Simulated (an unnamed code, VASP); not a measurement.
# Te2Au in two plane-wave programs, part 2 of 2

One calculation is typed for both programs; each brings its own data sets. How far apart do they land? The structure shown comes from an earlier run, which isn't shown and may have moved the atoms alone.

VASP 6.6.1 and the unnamed code.

So far: Starting point; the unnamed code: elastic constants, LDA.

### 3. VASP: elastic constants, LDA

Level of this step: LDA; plane waves and PAW (Te, Au) (VASP).

The same cell, functional (in two slightly different forms), mesh and smearing now go to VASP, with its own data sets.

Lines of VASP's logs that name or quote its potential files are left out.

INCAR

```
SYSTEM = Te2Au
PREC = Accurate
ENCUT = 500
EDIFF = 1E-08
NELM = 120
ISMEAR = 1
SIGMA = 0.25
LREAL = .FALSE.
ALGO = Normal
GGA = PW92
NBANDS = 17
LASPH = .TRUE.
LORBIT = 11
LWAVE = .FALSE.
LCHARG = .FALSE.
ISIF = 3
IBRION = 6
NFREE = 2
POTIM = 0.015
NSW = 1
GGA_COMPAT = .FALSE.
KPAR = 2
```

POSCAR

```
Te2Au
1.0
    3.5721189153     -2.0633501725      0.0006143367
    3.5721189153      2.0633501725      0.0006143367
   -0.0024732853      0.0000000000      5.0523891668
Te Au
2 1
Direct
    0.6667021260      0.6667021260      0.2886813859
    0.3332978740      0.3332978740      0.7113186141
    0.0000000000      0.0000000000      0.0000000000
```

KPOINTS

```
Automatic mesh
0
Gamma
14 14 12
0 0 0
```

Potentials, in the order of the species: Te and Au (LDA family, release 64).

On the command line:

```sh
$ mpirun -np 2 vasp_std
```

Numbers of over 12 decimals in the logs are rounded to 6 here.

The log of the run:

```text
[banner, memory and clock lines left out]
running    2 mpi-ranks, on    1 nodes
 distrk:  each k-point on    1 cores,    2 groups
 distr:  one band on    1 cores,    1 groups

 POSCAR found type information on POSCAR TeAu
 POSCAR found :  2 types and       3 ions
|                                                                             |
|               ----> ADVICE to this user running VASP <----                  |
|                                                                             |
|     You enforced a specific xc type in the INCAR file but a different       |
|     [... a line on the potential file left out ...]
|     I HOPE YOU KNOW WHAT YOU ARE DOING!                                     |
|                                                                             |

 LDA part: xc-table for (Slater(with rela. corr.)+PW92), standard interpolation
 POSCAR, INCAR and KPOINTS ok, starting setup
 FFT: planning ... GRIDC
 FFT: planning ... GRID_SOFT
 FFT: planning ... GRID
 WAVECAR not read
 entering main loop
       N       E                     dE             d eps       ncg     rms          rms(c)
DAV:   1     0.109583972499E+03    0.10958E+03   -0.94520E+03 21862   0.110E+03
DAV:   2    -0.853498920274E+01   -0.11812E+03   -0.11531E+03 27186   0.207E+02
DAV:   3    -0.129748983264E+02   -0.44399E+01   -0.43981E+01 25790   0.412E+01
DAV:   4    -0.130327175207E+02   -0.57819E-01   -0.57753E-01 28697   0.506E+00
DAV:   5    -0.130338083921E+02   -0.10909E-02   -0.10908E-02 27274   0.595E-01    0.144E+01
DAV:   6    -0.124434696410E+02    0.59034E+00   -0.40064E+00 22383   0.195E+01    0.105E+01
DAV:   7    -0.123825292009E+02    0.60940E-01   -0.35359E-01 22254   0.626E+00    0.462E+00
DAV:   8    -0.123729908384E+02    0.95384E-02   -0.34788E-02 23723   0.106E+00    0.104E+00
DAV:   9    -0.123707243478E+02    0.22665E-02   -0.69247E-03 23981   0.863E-01    0.352E-01
DAV:  10    -0.123706736303E+02    0.50717E-04   -0.78359E-04 25476   0.179E-01    0.789E-02
DAV:  11    -0.123706685177E+02    0.51127E-05   -0.53080E-05 27042   0.539E-02    0.420E-02
DAV:  12    -0.123706681666E+02    0.35109E-06   -0.92124E-06 26060   0.282E-02    0.223E-02
DAV:  13    -0.123706675404E+02    0.62614E-06   -0.14655E-06 22605   0.117E-02    0.596E-03
DAV:  14    -0.123706675109E+02    0.29538E-07   -0.32708E-07 24917   0.389E-03    0.108E-03
DAV:  15    -0.123706675072E+02    0.36396E-08   -0.11752E-08 14317   0.867E-04
   1 F= -.12370668E+02 E0= -.12371223E+02  d E =0.166570E-02
[... from here on, the cycles between the ionic steps are left out ...]
   2 F= -.12364152E+02 E0= -.12364801E+02  d E =0.194733E-02
  17 F= -.12370411E+02 E0= -.12370976E+02  d E =0.169551E-02
  18 F= -.12370139E+02 E0= -.12370681E+02  d E =0.162573E-02
  19 F= -.12369673E+02 E0= -.12370240E+02  d E =0.170319E-02
  20 F= -.12369851E+02 E0= -.12370407E+02  d E =0.166676E-02
  21 F= -.12369851E+02 E0= -.12370407E+02  d E =0.166678E-02
  22 F= -.12369852E+02 E0= -.12370408E+02  d E =0.166679E-02
  23 F= -.12369852E+02 E0= -.12370408E+02  d E =0.166679E-02
  24 F= -.12369923E+02 E0= -.12370479E+02  d E =0.166752E-02
 Finite differences progress:
  Degree of freedom:  12/ 12
  Displacement:        1/  2
  Total:              23/ 24
 bond charge predicted
       N       E                     dE             d eps       ncg     rms          rms(c)
DAV:   1    -0.123652994896E+02    0.46234E-02   -0.57241E+00 21740   0.127E+01    0.466E-01
DAV:   2    -0.123705534031E+02   -0.52539E-02   -0.54014E-02 24788   0.173E+00    0.141E-01
DAV:   3    -0.123701057714E+02    0.44763E-03   -0.13223E-03 27747   0.240E-01    0.965E-02
DAV:   4    -0.123699278020E+02    0.17797E-03   -0.83812E-04 23930   0.155E-01    0.306E-02
DAV:   5    -0.123699234867E+02    0.43152E-05   -0.25657E-05 23357   0.314E-02    0.127E-02
DAV:   6    -0.123699230135E+02    0.47325E-06   -0.34410E-06 26215   0.105E-02    0.449E-03
DAV:   7    -0.123699229246E+02    0.88922E-07   -0.44327E-07 24038   0.401E-03    0.103E-03
DAV:   8    -0.123699229238E+02    0.76898E-09   -0.65806E-08 26108   0.136E-03
  25 F= -.12369923E+02 E0= -.12370479E+02  d E =0.166753E-02
 Finite differences progress:
  Degree of freedom:  12/ 12
  Displacement:        2/  2
  Total:              24/ 24
```

Parts of OUTCAR (step 3):

```text
ion  position               nearest neighbor table
   1  0.667  0.667  0.289-   3 2.79   3 2.79   3 2.79   2 3.20   2 3.20   2 3.20
   2  0.333  0.333  0.711-   3 2.79   3 2.79   3 2.79   1 3.20   1 3.20   1 3.20
   3  0.000  0.000  0.000-   1 2.79   2 2.79   1 2.79   1 2.79   2 2.79   2 2.79

  LATTYP: Found a base centered monoclinic cell.
 ALAT       =     7.1442379363
 B/A-ratio  =     0.5776263867
 C/A-ratio  =     0.7071978589
 COS(beta)  =    -0.0003175468

 Subroutine GETGRP returns: Found  4 space group operations
 (whereof  4 operations were pure point group operations)

The static configuration has the point symmetry C_2h.

 Found    639 irreducible k-points:

   k-points           NKPTS =    639   k-points in BZ     NKDIM =    639   number of bands    NBANDS=     17

   dimension x,y,z NGX =    30 NGY =   30 NGZ =   40
   dimension x,y,z NGXF=    60 NGYF=   60 NGZF=   80

   ENCUT  =  500.0 eV  36.75 Ry    6.06 a.u.   7.52  7.52  9.21*2*pi/ulx,y,z

   NELECT =      23.0000    total number of electrons

 k-points in reciprocal lattice and weights: Automatic mesh
   0.00000000  0.00000000  0.00000000       0.000
   0.07142857  0.00000000 -0.00000000       0.002
   0.14285714  0.00000000 -0.00000000       0.002
   0.21428571  0.00000000 -0.00000000       0.002
   0.28571429 -0.00000000 -0.00000000       0.002
   0.35714286  0.00000000  0.00000000       0.002
   0.42857143  0.00000000 -0.00000000       0.002
   0.50000000  0.00000000 -0.00000000       0.001
   0.07142857  0.07142857 -0.00000000       0.001
[...]
16      14.0636      0.00000
     17      14.0699      0.00000

 k-point     2 :       0.0714    0.0000   -0.0000
  band No.  band energies     occupation
    ...
      7       3.4361      2.00000
      8       4.4012      2.00000
      9       6.9461      2.00000
     10       7.2310      2.00000
     11       7.9560      2.06117
     12       8.4382     -0.00947
     13       9.7087     -0.00000
     14      11.4203     -0.00000
     15      11.6606     -0.00000
     16      13.8179      0.00000
    ...

 k-point     3 :       0.1429    0.0000   -0.0000
  band No.  band energies     occupation
    ...
      7       3.4151      2.00000
      8       4.2981      2.00000
      9       5.9501      2.00000
     10       6.6388      2.00000
     11       7.5014      2.00035
     12       8.9868     -0.00013
     13      10.0717     -0.00000
     14      11.7660     -0.00000
     15      12.2358     -0.00000
     16      13.6622      0.00000
    ...

 k-point     4 :       0.2143    0.0000   -0.0000
  band No.  band energies     occupation
    ...
      7       3.3982      2.00000
      8       4.0787      2.00000
      9       5.2574      2.00000
     10       6.0789      2.00000
     11       6.9016      2.00000
     12       9.4596     -0.00000
     13       9.8267     -0.00000
     14      12.1444     -0.00000
     15      12.3795     -0.00000
     16      14.3336      0.00000
    ...

  Total        0.0608253      0.0491828      0.0271042      0.0000000      0.0000000      0.0025675
  in kB        1.3084854      1.0580302      0.5830720      0.0000000      0.0000000      0.0552316
  external PRESSURE =       0.9831959 kB  Pullay stress =       0.0000000 kB

  energy-cutoff  :      500.00
  volume of cell :       74.48
      direct lattice vectors                 reciprocal lattice vectors
     3.572118915 -2.063350172  0.000614337     0.139972932 -0.242324355  0.000068521
     3.572118915  2.063350172  0.000614337     0.139972932  0.242324355  0.000068521
    -0.002473285  0.000000000  5.052389167    -0.000034040  0.000000000  0.197926146

 POSITION                                       TOTAL-FORCE (eV/Angst)
 -----------------------------------------------------------------------------------
      4.76236      0.00000      1.45935        -0.000036      0.000000     -0.033633
      2.37940      0.00000      3.59427         0.000121      0.000000     -0.065614
      0.00000      0.00000     -0.01500        -0.000085      0.000000      0.099247
 -----------------------------------------------------------------------------------
    total drift:                                0.000001      0.000001     -0.000019

  FREE ENERGIE OF THE ION-ELECTRON SYSTEM (eV)
  ---------------------------------------------------
  free  energy   TOTEN  =       -12.3699229238 eV

  energy  without entropy=      -12.3715904524  energy(sigma->0) =      -12.37047877

  SYMMETRIZED ELASTIC MODULI (kBar)
 Direction    XX          YY          ZZ          XY          YZ          ZX
 --------------------------------------------------------------------------------
 XX        1464.7706    662.4329    739.0319      0.0000      0.0000   -211.1502
 YY         662.4329   1463.8291    739.3450      0.0000      0.0000    209.7414
 ZZ         739.0319    739.3450   1108.7399      0.0000      0.0000      0.0036
 XY           0.0000      0.0000      0.0000    401.0040    209.8353      0.0000
 YZ           0.0000      0.0000      0.0000    209.8353    506.2936      0.0000
 ZX        -211.1502    209.7414      0.0036      0.0000      0.0000    506.6762
 --------------------------------------------------------------------------------

 Eigenvectors and eigenvalues of the dynamical matrix
 ----------------------------------------------------

   1 f  =    4.426828 THz    27.814581 2PiTHz  147.663090 cm-1    18.307882 meV
             X         Y         Z           dx          dy          dz
      4.762365  0.000000  1.459350     0.000120   -0.000000   -0.707107
      2.379400  0.000000  3.594268    -0.000120   -0.000000    0.707107
      0.000000  0.000000  0.000000    -0.000000    0.000000    0.000000

   2 f  =    3.993555 THz    25.092249 2PiTHz  133.210671 cm-1    16.516011 meV
             X         Y         Z           dx          dy          dz
      4.762365  0.000000  1.459350    -0.466553    0.000000    0.004761
      2.379400  0.000000  3.594268    -0.466553    0.000000    0.004761
      0.000000  0.000000  0.000000     0.751368   -0.000000   -0.007667

   3 f  =    3.991303 THz    25.078099 2PiTHz  133.135552 cm-1    16.506697 meV
             X         Y         Z           dx          dy          dz
      4.762365  0.000000  1.459350    -0.000000   -0.466515    0.000000
      2.379400  0.000000  3.594268    -0.000000   -0.466515   -0.000000
      0.000000  0.000000  0.000000     0.000000    0.751484    0.000000

   4 f  =    3.813974 THz    23.963906 2PiTHz  127.220484 cm-1    15.773323 meV
             X         Y         Z           dx          dy          dz
      4.762365  0.000000  1.459350    -0.004760    0.000000   -0.466634
      2.379400  0.000000  3.594268    -0.004760    0.000000   -0.466634
      0.000000  0.000000  0.000000     0.007669   -0.000000    0.751267

   5 f  =    1.359113 THz     8.539557 2PiTHz   45.335118 cm-1     5.620836 meV
             X         Y         Z           dx          dy          dz
      4.762365  0.000000  1.459350    -0.707107    0.000000   -0.000120
      2.379400  0.000000  3.594268     0.707107   -0.000000    0.000120
      0.000000  0.000000  0.000000     0.000000    0.000000    0.000000

   6 f  =    1.350028 THz     8.482474 2PiTHz   45.032077 cm-1     5.583263 meV
             X         Y         Z           dx          dy          dz
      4.762365  0.000000  1.459350    -0.000000   -0.707107    0.000000
      2.379400  0.000000  3.594268     0.000000    0.707107   -0.000000
      0.000000  0.000000  0.000000    -0.000000   -0.000000    0.000000

   7 f/i=    0.000256 THz     0.001606 2PiTHz    0.008524 cm-1     0.001057 meV
             X         Y         Z           dx          dy          dz
      4.762365  0.000000  1.459350    -0.001264    0.000000   -0.531252
      2.379400  0.000000  3.594268    -0.001264    0.000000   -0.531252
      0.000000  0.000000  0.000000    -0.001571    0.000000   -0.659952

   8 f/i=    0.000876 THz     0.005503 2PiTHz    0.029215 cm-1     0.003622 meV
             X         Y         Z           dx          dy          dz
      4.762365  0.000000  1.459350    -0.531323   -0.000000    0.001263
      2.379400  0.000000  3.594268    -0.531323   -0.000000    0.001263
      0.000000  0.000000  0.000000    -0.659838   -0.000000    0.001572

   9 f/i=    0.001342 THz     0.008429 2PiTHz    0.044751 cm-1     0.005548 meV
             X         Y         Z           dx          dy          dz
      4.762365  0.000000  1.459350     0.000000   -0.531379   -0.000000
      2.379400  0.000000  3.594268     0.000000   -0.531379   -0.000000
      0.000000  0.000000  0.000000     0.000000   -0.659752   -0.000000

 ELASTIC MODULI CONTR FROM IONIC RELAXATION (kBar)
 Direction    XX          YY          ZZ          XY          YZ          ZX
 --------------------------------------------------------------------------------
 XX         -78.1860    -77.9677    -57.2720      0.0000     -0.0000      0.1825
 YY         -77.9677    -77.7844    -57.1206     -0.0000      0.0000      0.8002
 ZZ         -57.2720    -57.1206    -41.9544      0.0000     -0.0000      0.2856
 XY           0.0000     -0.0000      0.0000     -0.0077      0.2974      0.0000
 YZ          -0.0000      0.0000     -0.0000      0.2974    -11.4179     -0.0000
 ZX           0.1825      0.8002      0.2856      0.0000     -0.0000    -11.1340
 --------------------------------------------------------------------------------

 TOTAL ELASTIC MODULI (kBar)
 Direction    XX          YY          ZZ          XY          YZ          ZX
 --------------------------------------------------------------------------------
 XX        1386.5847    584.4652    681.7599      0.0000     -0.0000   -210.9676
 YY         584.4652   1386.0447    682.2244     -0.0000      0.0000    210.5417
 ZZ         681.7599    682.2244   1066.7856      0.0000     -0.0000      0.2893
 XY           0.0000     -0.0000      0.0000    400.9962    210.1328      0.0000
 YZ          -0.0000      0.0000     -0.0000    210.1328    494.8756     -0.0000
 ZX        -210.9676    210.5417      0.2893      0.0000     -0.0000    495.5422
 --------------------------------------------------------------------------------

 total charge
# of ion       s       p       d       tot
------------------------------------------
    1        1.425   1.833   0.068   3.325
    2        1.425   1.833   0.068   3.325
    3        0.627   0.427   8.680   9.733
--------------------------------------------------
tot          3.476   4.092   8.815  16.383

[... 2 further parts left out ...]
```

CONTCAR:

```
Te2Au
   1.00000000000000
     3.5721189152999999   -2.0633501724999999    0.0006143367000000
     3.5721189152999999    2.0633501724999999    0.0006143367000000
    -0.0024732853000000    0.0000000000000000    5.0523891668000003
  Te              Au
     2     1
Direct
     0.6667021259999970    0.6667021259999970    0.2886813858999986
     0.3332978740000030    0.3332978740000030    0.7113186141000014
    -0.0000010278097656   -0.0000010278097656   -0.0029688921898029
```

This run has no spin polarisation. Its electron count is odd, so without a moment it is a metal by construction. The last energy, forces, stress and levels in OUTCAR belong to the last displaced cell, not to the cell of POSCAR.

Levels, forces or a CONTCAR printed for this step are those of its last displaced cell, not of the structure at rest.

### 4. Differences

Known differences besides the potentials themselves: the data sets hold 51 valence electrons in the unnamed code (on its default PAW (the set named soft_2) files) and 23 in VASP; the cutoff is 420 eV in the unnamed code and 500 eV in VASP; VASP's log shows a relativistic correction to its local exchange, the unnamed code's none; VASP takes each elastic constant from one size of strain, the unnamed code from those that its log lists. Total energies have different zeros and are not compared.

Both answers:

```csv
quantity,unnamed code,VASP,difference
C11 (GPa),137.7,138.7,-0.68 %
C22 (GPa),137.9,138.6,-0.49 %
C33 (GPa),106.1,106.7,-0.57 %
C12 (GPa),58.4,58.5,-0.13 %
C13 (GPa),67.6,68.2,-0.85 %
C23 (GPa),67.6,68.2,-0.92 %
C44 (GPa),49.5,49.5,+0.05 %
C55 (GPa),49.5,49.5,-0.13 %
C66 (GPa),40.0,40.1,-0.34 %
```

### 5. Summary of results

| Quantity | Value |
| --- | --- |
| difference in C23 (elastic constants, LDA) | -0.92 % |

What this shows: The difference in C23 is -0.92 % (elastic constants, LDA), within the 5 % picked in this series as the mark of a large difference. The data sets hold unlike numbers of valence electrons (51 in the unnamed code and 23 in VASP), so part of the differences may come from the potentials. How closely two codes agree says nothing of how well the functional describes the real material.

[Lines on the potential files, build, host, timing and source positions are cut from VASP's logs without a mark.]

[Logs are printed without paths, hosts, clocks, repeated set-up lines and the standing remarks that a program may print on its own settings, such as how far it seeks lower states.]

[Hosts, paths, dates, database ids (printed as entryN), source tags and the programs' standing remarks are cut or masked in the printed files.]

[VASP runs that did not converge can be left out without a line of their own.]
